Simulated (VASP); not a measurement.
# SBr: vacancies and antisites compared, part 11 of 23

Wanted: a map of the native defects of SBr, all in one supercell and at one level. The start is a cell from a database of measured crystal structures.

VASP 6.6.1, plane waves and PAW; the level of theory is named at each step.

So far. Step 10 (Going on with the relaxation, 31 atoms, charge -1 …): The 1 first neighbours (S) lie 2.29 Å from the site in the perfect crystal and 2.09 Å on average after the relaxation (-8.6 %).

### Step 12. Going on with the relaxation, 31 atoms, charge -2, defect Br vacancy

Level of this step: PBEsol, spin-polarised, with small moments to start from; plane waves and PAW (Br, S) (VASP).

This cell carries charge -2, set by NELECT and balanced by a uniform background.

File INCAR:

```
SYSTEM = S16Br15
PREC = Normal
ENCUT = 300
EDIFF = 1E-05
NELM = 120
ISMEAR = 0
SIGMA = 0.05
LREAL = Auto
ALGO = Fast
GGA = PS
NELECT = 203
ISPIN = 2
MAGMOM = 0 0 0 0 0 0 0 0 0.6 0.6 0 0 0 0 0 0.6 0 0 0 0.6 0 0 0 0 0 0 0 0 0 0 0
LORBIT = 11
LWAVE = True
LCHARG = .FALSE.
NCORE = 8
IBRION = 1
NSW = 50
ISIF = 2
EDIFFG = -0.03
POTIM = 0.3
MAXMIX = 40
ISYM = 0
```

File POSCAR:

```
S16Br15
1.0
   13.7953304268      0.0000000000      0.0000000000
    0.0000000000      6.5588455060      4.9647445428
    0.0000000000     -6.5588455060      4.9647445428
Br S
15 16
Direct
    0.6639762324      0.2189671621      0.7708396535
    0.6669233337      0.7241481466      0.2692543301
    0.6670738102      0.6946424589      0.7591001241
    0.3246086759      0.2711170714      0.2317897200
    0.3382329778      0.2821365620      0.7536443614
    0.3350625774      0.8229463949      0.2434660707
    0.3388826031      0.7777420378      0.7198923375
    0.8244310750      0.4589488202      0.0294569571
    0.8030591543      0.4698948240      0.5205309855
    0.8320828279      0.9595208841      0.0200460309
    0.8390745064      0.9493916217      0.5039868486
    0.1663855913      0.0419816530      0.4639512296
    0.1567005749      0.0197131958      0.9544395636
    0.1732280281      0.5269659844      0.4744350212
    0.1655180697      0.5178440899      0.9736592435
    0.5509834549      0.3169241892      0.4351992159
    0.5453327154      0.3328326830      0.0092477858
    0.5580999204      0.8940953315      0.4536896011
    0.5535386401      0.8422326501      0.9512180137
    0.4715920844      0.4198152780      0.2949445752
    0.4553066516      0.4587906592      0.9063460671
    0.4727318526      0.0136527077      0.3388453704
    0.4621042150      0.9583136673      0.8424194287
    0.9481212094      0.0997315556      0.2023803184
    0.9477350572      0.1032786752      0.6935159408
    0.9534786023      0.5833535837      0.2220210956
    0.9585483242      0.5996860355      0.7192056905
    0.0389383117      0.2080993717      0.0859590571
    0.0386378017      0.2189583062      0.5840755843
    0.0431185272      0.6954564359      0.1076353454
    0.0424433239      0.7007331736      0.5884630426
```

File KPOINTS:

```
Automatic mesh
0
Gamma
1 2 2
0 0 0
```

Potentials, in the order of the species: Br and S (PBE family, release 64).

The run is started by

```sh
mpirun -np 8 vasp_std
```

Log:

```text
[... set-up lines as in an earlier step ...]
 entering main loop
       N       E                     dE             d eps       ncg     rms          rms(c)
DAV:   1     0.112773424782E+04    0.11277E+04   -0.63054E+04  1952   0.910E+02
DAV:   2     0.101874164981E+02   -0.11175E+04   -0.10908E+04  2548   0.215E+02
DAV:   3    -0.935894246143E+02   -0.10378E+03   -0.10193E+03  2176   0.743E+01
DAV:   4    -0.961371821758E+02   -0.25478E+01   -0.25213E+01  2384   0.127E+01
DAV:   5    -0.962065188956E+02   -0.69337E-01   -0.69247E-01  2686   0.196E+00BRMIX: very serious problems
 the old and the new charge density differ
 old charge density:   201.00000 new  203.00001
    0.503E+01
RMM:   6    -0.940519393254E+02    0.21546E+01   -0.33490E+00  1953   0.338E+00    0.299E+01
RMM:   7    -0.937606327678E+02    0.29131E+00   -0.27318E+00  1956   0.373E+00    0.297E+00
RMM:   8    -0.938263419785E+02   -0.65709E-01   -0.50018E-01  1996   0.189E+00    0.136E+00
RMM:   9    -0.938256644606E+02    0.67752E-03   -0.11990E-01  2234   0.825E-01    0.783E-01
RMM:  10    -0.938208072485E+02    0.48572E-02   -0.30806E-02  1954   0.400E-01    0.277E-01
RMM:  11    -0.938220440624E+02   -0.12368E-02   -0.85573E-03  2193   0.204E-01    0.158E-01
RMM:  12    -0.938223906263E+02   -0.34656E-03   -0.16589E-03  2368   0.845E-02    0.963E-02
RMM:  13    -0.938226222843E+02   -0.23166E-03   -0.37748E-04  2046   0.426E-02    0.384E-02
RMM:  14    -0.938226764108E+02   -0.54126E-04   -0.14204E-04  1982   0.222E-02    0.213E-02
RMM:  15    -0.938226895003E+02   -0.13090E-04   -0.26972E-05  1272   0.101E-02    0.112E-02
RMM:  16    -0.938226984480E+02   -0.89477E-05   -0.14092E-05  1140   0.726E-03
   1 F= -.93822698E+02 E0= -.93822589E+02  d E =-.938227E+02  mag=     0.0025
 BRION: g(F)=  0.911E-03 g(S)=  0.000E+00
 bond charge predicted
       N       E                     dE             d eps       ncg     rms          rms(c)
DAV:   1    -0.938232263077E+02   -0.53681E-03   -0.31506E-02  2200   0.389E-01    0.199E-01
RMM:   2    -0.938233765901E+02   -0.15028E-03   -0.21068E-03  1952   0.112E-01    0.621E-02
RMM:   3    -0.938234089068E+02   -0.32317E-04   -0.33993E-04  2032   0.493E-02    0.304E-02
RMM:   4    -0.938234096837E+02   -0.77685E-06   -0.62840E-05  1621   0.207E-02
   2 F= -.93823410E+02 E0= -.93823304E+02  d E =-.711236E-03  mag=     0.0017
[...]
3 F= -.93823863E+02 E0= -.93823759E+02  d E =-.452849E-03  mag=    -0.0017
[...]
4 F= -.93824968E+02 E0= -.93824870E+02  d E =-.110577E-02  mag=    -0.0011
[...]
5 F= -.93825383E+02 E0= -.93825285E+02  d E =-.414857E-03  mag=    -0.0005
 BRION: g(F)=  0.193E-03 g(S)=  0.000E+00 retain N=  2 mean eig= 5.32
 eig:   5.321  5.321
 bond charge predicted
       N       E                     dE             d eps       ncg     rms          rms(c)
DAV:   1    -0.938256530335E+02   -0.26716E-03   -0.70650E-02  2012   0.584E-01    0.153E-01
RMM:   2    -0.938259166910E+02   -0.26366E-03   -0.31353E-03  1952   0.142E-01    0.562E-02
RMM:   3    -0.938259852720E+02   -0.68581E-04   -0.91332E-04  2013   0.696E-02    0.295E-02
RMM:   4    -0.938259905795E+02   -0.53074E-05   -0.10751E-04  1885   0.278E-02    0.145E-02
RMM:   5    -0.938259905933E+02   -0.13823E-07   -0.19619E-05  1197   0.121E-02
   6 F= -.93825991E+02 E0= -.93825892E+02  d E =-.607430E-03  mag=     0.0002
 BRION: g(F)=  0.160E-03 g(S)=  0.000E+00 retain N=  2 mean eig= 7.98
 eig:   7.977  7.977
 reached required accuracy - stopping structural energy minimisation
 writing wavefunctions
```

Wall time 37 s (8 MPI ranks of Intel Xeon 6975P-C (Granite Rapids), shared host); peak memory 1.2 GiB.

OUTCAR, selected parts (step 12):

```text
NELECT = 203

 ion  position               nearest neighbor table
   1  0.664  0.219  0.771-  17 2.53
   2  0.667  0.724  0.269-  18 2.31
   3  0.667  0.695  0.759-  19 2.32
   4  0.325  0.271  0.232-  20 2.35
   5  0.338  0.282  0.754-  21 2.30
   6  0.335  0.823  0.243-  22 2.45
   7  0.339  0.778  0.720-  23 2.30
   8  0.824  0.459  0.029-  26 2.42
   9  0.803  0.470  0.521-  27 2.73
  10  0.832  0.960  0.020-  24 2.28
  11  0.839  0.949  0.504-  25 2.28
  12  0.166  0.042  0.464-  29 2.33
  13  0.157  0.020  0.954-  28 2.30
  14  0.173  0.527  0.474-  31 2.33
  15  0.166  0.518  0.974-  30 2.31
  16  0.551  0.317  0.435-  20 1.94  22 2.64
  17  0.545  0.333  0.009-  21 1.95  20 2.48   1 2.53
  18  0.558  0.894  0.454-  22 1.94   2 2.31
  19  0.554  0.842  0.951-  23 1.94   3 2.32
  20  0.472  0.420  0.295-  16 1.94   4 2.35  17 2.48
  21  0.455  0.459  0.906-  17 1.95   5 2.30
  22  0.473  0.014  0.339-  18 1.94   6 2.45  16 2.64
  23  0.462  0.958  0.842-  19 1.94   7 2.30
  24  0.948  0.100  0.202-  28 1.94  10 2.28
  25  0.948  0.103  0.694-  29 1.94  11 2.28
[...]
30  0.043  0.695  0.108-  26 1.93  15 2.31
  31  0.042  0.701  0.588-  27 1.92  14 2.33

 E-fermi :   2.1950

 spin component 1
 k-point     1 :       0.0000    0.0000    0.0000
  band No.  band energies     occupation
    ...
     98       0.6378      1.00000
     99       0.7213      1.00000
    100       0.8737      1.00000
    101       1.3820      1.00000
    102       2.0549      0.99996
    103       2.4726      0.00000
    104       2.5876      0.00000
    105       2.6576      0.00000
    106       2.6716      0.00000
    107       2.7374      0.00000
    ...

 k-point     2 :       0.0000    0.5000    0.0000
  band No.  band energies     occupation
    ...
     98       0.6820      1.00000
     99       0.7727      1.00000
    100       0.8719      1.00000
    101       1.4249      1.00000
    102       2.0910      0.99836
    103       2.5593      0.00000
    104       2.6447      0.00000
    105       2.8227      0.00000
    106       2.8908      0.00000
    107       2.9710      0.00000
    ...

  Total       14.0267982     12.1466242     12.5703221      0.0740747      0.4215692     -0.1038517
  in kB       25.0139755     21.6610630     22.4166431      0.1320973      0.7517840     -0.1851986
  external PRESSURE =      23.0305605 kB  Pullay stress =       0.0000000 kB

 POSITION                                       TOTAL-FORCE (eV/Angst)
 -----------------------------------------------------------------------------------
      9.15684     -3.61698      4.91887         0.000909      0.000753      0.003103
      9.20402      2.98429      4.93208         0.009206      0.002596     -0.000482
      9.20130     -0.42183      7.21452        -0.000080      0.002102     -0.009107
      4.47758      0.25788      2.49984         0.016405      0.003288      0.021450
      4.66376     -3.09078      5.14428        -0.004654      0.003293      0.004872
      4.62034      3.80279      5.29524         0.006573      0.008046      0.012408
      4.67837      0.37514      7.43457         0.003722     -0.013091     -0.008138
     11.36928      2.81700      2.41660         0.003770     -0.007701     -0.009722
     11.07523     -0.32702      4.91376        -0.010450      0.013832     -0.010807
     11.47803      6.16199      4.86039        -0.000516      0.001685     -0.007601
     11.57432      2.92255      7.21315        -0.003049      0.004528     -0.007861
      2.29227     -2.76521      2.51610        -0.001060      0.005639      0.005616
      2.16083     -6.13082      4.83450        -0.004328      0.001804     -0.003065
      2.38748      0.34419      4.97308         0.000897     -0.004678     -0.004826
      2.28263     -2.99226      7.40667        -0.000336     -0.006675      0.005455
      7.60717     -0.77829      3.74315         0.010554     -0.000777      0.020202
      7.52018      2.11971      1.70163         0.000303     -0.003756      0.011187
      7.70405      2.88797      6.69313         0.012054     -0.002258      0.001044
      7.63765     -0.71571      8.90238         0.006900     -0.000340     -0.004728
      6.51313      0.81763      3.56169         0.001606     -0.006928      0.024474
      6.28823     -2.93143      6.77002         0.007858      0.006863     -0.006113
      6.52426     -2.13560      1.75121         0.006323     -0.006646      0.002220
      6.37576      0.75955      8.93629         0.004336     -0.000072     -0.005816
     13.07910     -0.67221      1.49758        -0.005323      0.001743     -0.007754
[...]
-----------------------------------------------------------------------------------
    total drift:                                0.024228      0.021519     -0.025033

  FREE ENERGIE OF THE ION-ELECTRON SYSTEM (eV)
  ---------------------------------------------------
  free  energy   TOTEN  =       -93.8259905933 eV

  energy  without entropy=      -93.8257943453  energy(sigma->0) =      -93.82589247

 magnetization (x)
# of ion       s       p       d       tot
------------------------------------------
    1       -0.000  -0.000  -0.000  -0.000
    2       -0.000  -0.000  -0.000  -0.000
    3       -0.000   0.000  -0.000  -0.000
    4       -0.000  -0.000   0.000  -0.000
    5       -0.000   0.000   0.000  -0.000
    6       -0.000  -0.000   0.000  -0.000
    7       -0.000  -0.000  -0.000  -0.000
    8       -0.000  -0.000  -0.000  -0.000
    9        0.000   0.000  -0.000   0.000
   10        0.000   0.000  -0.000   0.000
   11       -0.000  -0.000   0.000  -0.000
   12       -0.000  -0.000   0.000  -0.000
   13       -0.000  -0.000   0.000  -0.000
   14       -0.000  -0.000   0.000  -0.000
   15       -0.000  -0.000   0.000  -0.000
   16       -0.000   0.000   0.000   0.000
   17       -0.000  -0.000   0.000  -0.000
   18        0.000  -0.000   0.000  -0.000
   19       -0.000  -0.000   0.000  -0.000
   20        0.000  -0.000   0.000   0.000
   21       -0.000  -0.000   0.000  -0.000
   22       -0.000   0.000   0.000   0.000
   23       -0.000  -0.000   0.000  -0.000
[...]
--------------------------------------------------
tot         -0.000  -0.000   0.000  -0.000

[... 6 parts as in an earlier step ...]

[... 9 further parts left out ...]
```

Relaxation path:

| step | energy less that of the first step (eV) | largest force (eV/Å) |
| --- | --- | --- |
| 1 | 0.0000 | 0.0723 |
| 2 | -0.0007 | 0.0616 |
| 3 | -0.0012 | 0.0538 |
| 4 | -0.0023 | 0.0352 |
| 5 | -0.0027 | 0.0327 |
| 6 | -0.0033 | 0.0272 |

The atoms that moved most (Å):

| atom | dx | dy | dz | length |
| --- | --- | --- | --- | --- |
| S20 | 0.007 | -0.001 | 0.013 | 0.015 |
| S16 | 0.006 | -0.003 | 0.009 | 0.011 |
| S21 | 0.007 | 0.004 | -0.008 | 0.011 |
| Br8 | -0.004 | 0.000 | -0.008 | 0.009 |
| Br9 | -0.003 | 0.005 | -0.003 | 0.007 |
| Br1 | -0.003 | 0.003 | 0.005 | 0.006 |
| Br12 | -0.003 | 0.002 | 0.004 | 0.006 |
| Br7 | 0.003 | -0.004 | -0.001 | 0.006 |

The relaxed structure:

```cif
data_structure
_symmetry_space_group_name_H-M 'P 1'
_symmetry_Int_Tables_number 1
_cell_length_a 13.7953
_cell_length_b 8.2260
_cell_length_c 8.2260
_cell_angle_alpha 105.752
_cell_angle_beta 90.000
_cell_angle_gamma 90.000
_cell_volume 898.43
loop_
_atom_site_label
_atom_site_type_symbol
_atom_site_fract_x
_atom_site_fract_y
_atom_site_fract_z
_atom_site_occupancy
Br1 Br 0.66376 0.21965 0.77111 1
Br2 Br 0.66718 0.72421 0.26921 1
Br3 Br 0.66699 0.69442 0.75873 1
Br4 Br 0.32457 0.27142 0.23210 1
Br5 Br 0.33807 0.28246 0.75370 1
Br6 Br 0.33492 0.82318 0.24339 1
Br7 Br 0.33913 0.77733 0.72014 1
Br8 Br 0.82414 0.45812 0.02863 1
Br9 Br 0.80282 0.46994 0.51979 1
Br10 Br 0.83202 0.95924 0.01974 1
Br11 Br 0.83900 0.94923 0.50364 1
Br12 Br 0.16616 0.04260 0.46420 1
Br13 Br 0.15664 0.01951 0.95425 1
Br14 Br 0.17306 0.52708 0.47460 1
Br15 Br 0.16546 0.51782 0.97404 1
S16 S 0.55143 0.31764 0.43630 1
S17 S 0.54512 0.33296 0.00978 1
S18 S 0.55845 0.89422 0.45391 1
S19 S 0.55364 0.84200 0.95112 1
S20 S 0.47213 0.42103 0.29637 1
S21 S 0.45582 0.45834 0.90528 1
S22 S 0.47293 0.01356 0.33917 1
S23 S 0.46217 0.95788 0.84207 1
S24 S 0.94808 0.09958 0.20207 1
S25 S 0.94757 0.10318 0.69321 1
S26 S 0.95357 0.58307 0.22244 1
S27 S 0.95837 0.59963 0.71870 1
S28 S 0.03879 0.20802 0.08579 1
S29 S 0.03847 0.21904 0.58405 1
S30 S 0.04311 0.69537 0.10803 1
S31 S 0.04235 0.70018 0.58809 1
```

Numbers from this step:

| Property | Result |
| --- | --- |
| electrons | 203 |
| free energy (TOTEN) | -93.8260 eV |
| energy at zero smearing | -93.8259 eV |
| Fermi energy | 2.195 eV |

The spin moment in the PAW sphere vanishes on all atoms.

The run ended after 6 ionic steps, 0.003 eV below its first step, once the forces on the free atoms met EDIFFG = -0.03.

The 1 first neighbours (S) lie 2.29 Å from the site in the perfect crystal and 2.03 Å on average after the relaxation (-11.2 %).

Levels at the Fermi energy are partly filled: the carrier is shared among close levels or spread over a band.

### Step 13. Energies of this defect, 31 atoms, defect vacancy, element Br

This step: point defect, PBEsol; plane waves and PAW (VASP 6.6.1).

Derived from the runs above.

Numbers from this step:

* formation energy of the neutral defect: 1.027 eV
* gap of the perfect supercell, on its mesh: 1.903 eV
* dielectric constant in the correction: 7.567
* host formation enthalpy: -0.1589 eV/atom

E_f is E(defect cell) less E(perfect cell), corrected for the atoms exchanged with their references. For charge q, q times the Fermi level (the perfect cell's valence-band top plus E_F) and an image-charge term are added.

References, in eV an atom: Br -1.616 (Br2 molecule) and S -4.351 (S8 molecule). They were run at the supercell's cutoff and functional, without U, and count both elements from their own phases.

Atoms lie up to 0.52 Å apart between the charge states, so they relaxed to different structures, or to copies of one under the host's symmetry, and each may be only a local minimum.

By charge state:

| charge | formation energy, Fermi level at the valence-band top (eV) | of which image charge (eV) | shift of the far core potentials (eV) | moment (μB) | largest move from the displaced start (Å) |
| --- | --- | --- | --- | --- | --- |
| -2 | 4.028 | 0.710 | -0.321 | 0.00 | 0.54 |
| -1 | 2.030 | 0.178 | -0.277 | no spin | 0.49 |
| 0 | 1.027 | 0.000 | -0.235 | 1.00 | 0.12 |

The image-charge term is the point-charge Madelung energy over a dielectric constant of 7.57 (electrons and ions), scaled by 1 − (1 − 1/ε)/3. The potential shift aligns the single-particle levels and is not added to the energies; levels within 0.4 eV of an edge, or in cells whose shift exceeds 0.2 eV, are left out, since at this cell size they may be band states; some may be the defect's own. The shift reaches 0.32 eV here; since it is left out, levels between charges can be wrong by as much, and with them the order of the charges.

Levels between neighbouring charges run, above the valence-band top: (-1/-2) at 2.00 eV and (0/-1) at 1.00 eV. The gap of the perfect cell on its mesh is 1.90 eV; a level outside it means that one of its two charges is never the lower one for a Fermi level in the gap.

(Part 11 of 23 ends here.)

[Lines on the potential files, build, host, timing and source positions are cut from VASP's logs without a mark.]

[Logs are printed without paths, hosts, clocks, repeated set-up lines and the standing remarks that a program may print on its own settings, such as how far it seeks lower states.]

[Hosts, paths, dates, database ids (printed as entryN), source tags and the programs' standing remarks are cut or masked in the printed files.]

[In band tables of VASP the shares of atoms and orbitals are scaled to a sum of 1 inside the atoms' spheres.]

[Runs that stopped without an error message from VASP are left out.]
